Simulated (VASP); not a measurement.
# Co3Ir (Pm-3m) in VASP: notebook

Co3Ir is run at these levels: PBEsol; tasks: single point.

All numbers are computed with VASP 6.6.1; they aren't measurements. Logs are shortened: lines on timing, memory, paths and dates and some standing lists are left out, and cuts for length are marked.

### Step 1. The cell of the first run

The structure is cubic, space group Pm-3m (No. 221). Conventional cell: a = 3.583 Å, b = 3.583 Å, c = 3.583 Å, α = 90.00°, β = 90.00°, γ = 90.00°. Co (site symmetry 4/mmm) has 8 Co at 2.53 Å and 4 Ir at 2.53 Å within 3.3 Å. Within 3.3 Å of Ir (site symmetry m-3m) lie 12 Co at 2.53 Å.

### Step 2. Single point, PBEsol, collinear spin, zero start

INCAR reads:

```
PREC = Accurate
ENCUT = 520
EDIFF = 1E-6
ISMEAR = -1
SIGMA = 0.1
LREAL = F
LASPH = T
NELM = 150
ALGO = Normal
ISIF = 2
LWAVE = F
LCHARG = F
ISPIN = 2
MAGMOM = 0 0 0 0
LORBIT = 11
NUPDOWN = 0.0
LMAXMIX = 4
GGA = PS
NBANDS = 30
```

KPOINTS reads:

```
Automatic mesh
0
Gamma
  7 7 7
```

POSCAR reads:

```
Co3Ir
1.0
    3.5825610000      0.0000000000      0.0000000000
    0.0000000000      3.5825610000      0.0000000000
    0.0000000000      0.0000000000      3.5825610000
Co Ir
3 1
Direct
    0.0000000000      0.5000000000      0.5000000000
    0.5000000000      0.0000000000      0.5000000000
    0.5000000000      0.5000000000      0.0000000000
    0.0000000000      0.0000000000      0.0000000000
```

Potentials or basis: VASP PAW PBE potentials, release 64 (Co, Ir).

Command:

```console
$ cat potpaw_PBE.64/Co/POTCAR potpaw_PBE.64/Ir/POTCAR > POTCAR
$ mpirun -np 1 vasp_std > vasp.out
```

OUTCAR:

```text
PREC = Accurate
   ENCUT = 520
   EDIFF = 1E-6
   ISMEAR = -1
   LREAL = F
   LASPH = T
   NELM = 150
   ISIF = 2
   ISPIN = 2
   LORBIT = 11
   NUPDOWN = 0.0
   GGA = PS

 ion  position               nearest neighbor table
   1  0.000  0.500  0.500-   2 2.53   3 2.53   4 2.53   3 2.53   4 2.53   2 2.53   4 2.53   4 2.53
                             2 2.53   3 2.53   3 2.53   2 2.53
   2  0.500  0.000  0.500-   1 2.53   3 2.53   4 2.53   3 2.53   4 2.53   1 2.53   3 2.53   3 2.53
                             1 2.53   4 2.53   4 2.53   1 2.53
   3  0.500  0.500  0.000-   1 2.53   2 2.53   4 2.53   1 2.53   2 2.53   2 2.53   4 2.53   2 2.53
                             1 2.53   4 2.53   1 2.53   4 2.53
   4  0.000  0.000  0.000-   1 2.53   2 2.53   3 2.53   1 2.53   2 2.53   1 2.53   3 2.53   1 2.53
                             2 2.53   3 2.53   2 2.53   3 2.53

  LATTYP: Found a simple cubic cell.
 ALAT       =     3.5825610000

  Lattice vectors:

 A1 = (   3.5825610000,   0.0000000000,   0.0000000000)
 A2 = (   0.0000000000,   3.5825610000,   0.0000000000)
 A3 = (   0.0000000000,   0.0000000000,   3.5825610000)

Analysis of symmetry for initial positions (statically):
=====================================================================
 Subroutine PRICEL returns:
 Original cell was already a primitive cell.

 Routine SETGRP: Setting up the symmetry group for a
 simple cubic supercell.

 Subroutine GETGRP returns: Found 48 space group operations
 (whereof 48 operations were pure point group operations)
 out of a pool of 48 trial point group operations.

The static configuration has the point symmetry O_h .

Analysis of symmetry for dynamics (positions and initial velocities):
=====================================================================
 Subroutine PRICEL returns:
 Original cell was already a primitive cell.

 Routine SETGRP: Setting up the symmetry group for a
 simple cubic supercell.

 Subroutine GETGRP returns: Found 48 space group operations
 (whereof 48 operations were pure point group operations)
 out of a pool of 48 trial point group operations.

The dynamic configuration has the point symmetry O_h .

Analysis of structural, dynamic, and magnetic symmetry:
=====================================================================
 Subroutine PRICEL returns:
 Original cell was already a primitive cell.

 Routine SETGRP: Setting up the symmetry group for a
 simple cubic supercell.

 Subroutine GETGRP returns: Found 48 space group operations
 (whereof 48 operations were pure point group operations)
 out of a pool of 48 trial point group operations.

The overall configuration has the point symmetry O_h .

 Subroutine INISYM returns: Found 48 space group operations
 (whereof 48 operations are pure point group operations),
 and found     1 'primitive' translations

----------------------------------------------------------------------------------------

                                     Primitive cell

  volume of cell :      45.9813

  direct lattice vectors                    reciprocal lattice vectors
     3.582561000  0.000000000  0.000000000     0.279129930  0.000000000  0.000000000
     0.000000000  3.582561000  0.000000000     0.000000000  0.279129930  0.000000000
     0.000000000  0.000000000  3.582561000     0.000000000  0.000000000  0.279129930

  length of vectors
     3.582561000  3.582561000  3.582561000     0.279129930  0.279129930  0.279129930

  position of ions in fractional coordinates (direct lattice)
     0.000000000  0.500000000  0.500000000
     0.500000000  0.000000000  0.500000000
     0.500000000  0.500000000  0.000000000
     0.000000000  0.000000000  0.000000000

  ion indices of the primitive-cell ions
   primitive index   ion index
                 1           1
                 2           2
                 3           3
                 4           4

----------------------------------------------------------------------------------------

 KPOINTS: Automatic mesh

Automatic generation of k-mesh.
 Grid dimensions read from file:
 generate k-points for:    7    7    7

 Generating k-lattice:

  Cartesian coordinates                     Fractional coordinates (reciprocal lattice)
     0.039875704  0.000000000  0.000000000     0.142857143  0.000000000  0.000000000
     0.000000000  0.039875704  0.000000000     0.000000000  0.142857143  0.000000000
     0.000000000  0.000000000  0.039875704     0.000000000  0.000000000  0.142857143

  Length of vectors
     0.039875704  0.039875704  0.039875704

  Shift w.r.t. Gamma in fractional coordinates (k-lattice)
     0.000000000  0.000000000  0.000000000

 Subroutine IBZKPT returns following result:
 ===========================================

 Found     20 irreducible k-points:

 Following reciprocal coordinates:
            Coordinates               Weight
  0.000000  0.000000  0.000000      1.000000
  0.142857  0.000000  0.000000      6.000000
  0.285714  0.000000  0.000000      6.000000
  0.428571  0.000000  0.000000      6.000000
  0.142857  0.142857  0.000000     12.000000
  0.285714  0.142857  0.000000     24.000000
[... 12 lines left out ...]
  0.428571  0.428571  0.285714     24.000000
  0.428571  0.428571  0.428571      8.000000
   k-points           NKPTS =     20   k-points in BZ     NKDIM =     20   number of bands    NBANDS=     30
   number of dos      NEDOS =    301   number of ions     NIONS =      4
   total plane-waves  NPLWV =  21952
   dimension x,y,z NGX =    28 NGY =   28 NGZ =   28
   dimension x,y,z NGXF=    56 NGYF=   56 NGZF=   56
   ions per type =               3   1
   NGX,Y,Z   is equivalent  to a cutoff of  12.99, 12.99, 12.99 a.u.
   NGXF,Y,Z  is equivalent  to a cutoff of  25.99, 25.99, 25.99 a.u.
 SYSTEM =  unknown system
   PREC   = accura    normal or accurate (medium, high low for compatibility)
   ISTART =      0    job   : 0-new  1-cont  2-samecut
   ICHARG =      2    charge: 1-file 2-atom 10-const
   ISPIN  =      2    spin polarized calculation?
   LNONCOLLINEAR =      F non collinear calculations
   LSORBIT =      F    spin-orbit coupling
   LASPH  =      T    aspherical Exc in radial PAW
   ENCUT  =  520.0 eV  38.22 Ry    6.18 a.u.   6.66  6.66  6.66*2*pi/ulx,y,z
   NELM   =    150;   NELMIN=  2; NELMDL= -5     # of ELM steps
   EDIFF  = 0.1E-05   stopping-criterion for ELM
   LREAL  =      F    real-space projection
   EDIFFG = 0.1E-04   stopping-criterion for IOM
   NSW    =      0    number of steps for IOM
   IBRION =     -1    ionic relax: 0-MD 1-quasi-New 2-CG
   NFREE  =      0    steps in history (QN), initial steepest desc. (CG)
   ISIF   =      2    stress and relaxation
   ISYM   =      2    0-nonsym 1-usesym 2-fastsym
   POTIM  = 0.5000    time-step for ionic-motion
   TEBEG  =    0.0;   TEEND  =   0.0 temperature during run
   PSTRESS=    0.0 pullay stress
   NELECT =      36.0000    total number of electrons
   NUPDOWN=       0.0000    fix difference up-down
   EMIN   =  10.00;   EMAX   =-10.00  energy-range for DOS
   EFERMI =   0.00;   METHOD = LEGACY
   ISMEAR =    -1;   SIGMA  =   0.10  broadening in eV -4-tet -1-fermi 0-gaus
   EFERMI_NEDOS =   21; number of points for ismear=-14 and -15
   IALGO  =     38    algorithm
   IMIX   =      4    mixing-type and parameters
     AMIX     =   0.40;   BMIX     =  1.00
     AMIX_MAG =   1.60;   BMIX_MAG =  1.00
  volume/ion in A,a.u.               =      11.50        77.57
  Fermi-wavevector in a.u.,A,eV,Ry     =   1.508859  2.851331 30.975790  2.276656
  Thomas-Fermi vector in A             =   2.619258
   LORBIT       =     11    0 simple, 1 ext, 2 COOP (PROOUT), +10 PAW based schemes
   GGA     = PS    functional components
   LHFCALC =     F    Hartree Fock is set to
   AEXX    =    0.0000 exact exchange contribution
   IVDW    =     0    specifies the selected vdW correction
   LEPSILON=     F    determine dielectric tensor
   LRPA    =     F    only Hartree local field effects (RPA)
 spin polarized calculation
  energy-cutoff  :      520.00
  volume of cell :       45.98
 maximum number of plane-waves:      1259
 NGX is ok and might be reduce to    28
   NGX = 13   NGY = 13   NGZ = 13

 number of electron      36.0000039 magnetization      -0.0000000

 number of electron      36.0000039 magnetization       0.0000000

 Free energy of the ion-electron system (eV)
  ---------------------------------------------------
  ext. energy  EPLUGINS =         0.00000000
  ---------------------------------------------------
  free energy    TOTEN  =       -32.76966888 eV

  energy without entropy =      -32.48868708  energy(sigma->0) =      -32.62917798

 E-fermi :  10.1894     XC(G=0): -13.8376

 val. band max:       10.1859439733   @ k =   0.4286   0.4286   0.1429
 cond. band min:      10.2157393245   @ k =   0.4286   0.2857   0.2857
 fundamental gap:      0.0297953512
 Fermi energy:        10.1893856617

 spin component 1

 k-point     1 :       0.0000    0.0000    0.0000
  band No.  band energies     occupation
      1       0.5703      1.00000
      2       4.0456      1.00000
      3       4.0456      1.00000
      4       5.1922      1.00000
      5       5.1922      1.00000
      6       5.1922      1.00000
[... 649 lines left out ...]
     29      29.0448      0.00000
     30      29.0451      0.00000
 Fermi energy:        10.1893853273

 spin component 2

 k-point     1 :       0.0000    0.0000    0.0000
  band No.  band energies     occupation
      1       0.5703      1.00000
      2       4.0456      1.00000
      3       4.0456      1.00000
      4       5.1922      1.00000
      5       5.1922      1.00000
      6       5.1922      1.00000
[... 649 lines left out ...]
     29      29.0448      0.00000
     30      29.0450      0.00000

------------------------ aborting loop because EDIFF is reached ----------------------------------------

  FORCE on cell =-STRESS in cart. coord.  units (eV):
  Direction    XX          YY          ZZ          XY          YZ          ZX
  --------------------------------------------------------------------------------------
  -------------------------------------------------------------------------------------
  Total       -3.3632887     -3.3632887     -3.3632887     -0.0000000      0.0000000      0.0000000
  in kB     -117.1909175   -117.1909175   -117.1909175     -0.0000000      0.0000000      0.0000000
  external PRESSURE =    -117.1909175 kB  Pullay stress =       0.0000000 kB

 VOLUME and BASIS-vectors are now :
 -----------------------------------------------------------------------------
  energy-cutoff  :      520.00
  volume of cell :       45.98
      direct lattice vectors                 reciprocal lattice vectors
     3.582561000  0.000000000  0.000000000     0.279129930  0.000000000  0.000000000
     0.000000000  3.582561000  0.000000000     0.000000000  0.279129930  0.000000000
     0.000000000  0.000000000  3.582561000     0.000000000  0.000000000  0.279129930

 POSITION                                       TOTAL-FORCE (eV/Angst)
 -----------------------------------------------------------------------------------
      0.00000      1.79128      1.79128         0.000000      0.000000      0.000000
      1.79128      0.00000      1.79128         0.000000      0.000000      0.000000
      1.79128      1.79128      0.00000         0.000000      0.000000      0.000000
      0.00000      0.00000      0.00000         0.000000      0.000000      0.000000
 -----------------------------------------------------------------------------------
    total drift:                                0.000000      0.000000      0.000000

  FREE ENERGIE OF THE ION-ELECTRON SYSTEM (eV)
  ---------------------------------------------------
  free  energy   TOTEN  =       -32.7696688764 eV

  energy  without entropy=      -32.4886870773  energy(sigma->0) =      -32.62917798

 total charge

# of ion       s       p       d       tot
------------------------------------------
    1        0.474   0.547   7.298   8.319
    2        0.474   0.547   7.298   8.319
    3        0.474   0.547   7.298   8.319
    4        0.749   0.717   6.969   8.435
--------------------------------------------------
tot          2.170   2.359  28.863  33.392

 magnetization (x)

# of ion       s       p       d       tot
------------------------------------------
    1        0.000  -0.000  -0.000   0.000
    2        0.000  -0.000  -0.000   0.000
    3        0.000  -0.000  -0.000   0.000
    4        0.000  -0.000   0.000   0.000
--------------------------------------------------
tot          0.000  -0.000   0.000   0.000
```

Wall time 41 s (1 thread of AMD EPYC 7R43 (Zen 3), shared host); peak memory 0.16 GiB.

Results:

* Free energy: -32.7697 eV
* Pressure: -11.7 GPa
* Net moment: 0.00 μB per cell
* Valence electrons inside the program's atomic spheres: Co 8.32; Ir 8.44

Caveat: the PAW data sets were made with another functional, which shifts forces and pressure a little; spin-orbit coupling is left out, which moves the levels of the heavy elements; the total moment is fixed, so each spin has its own Fermi level.

(Part 1 of 2 ends here.)
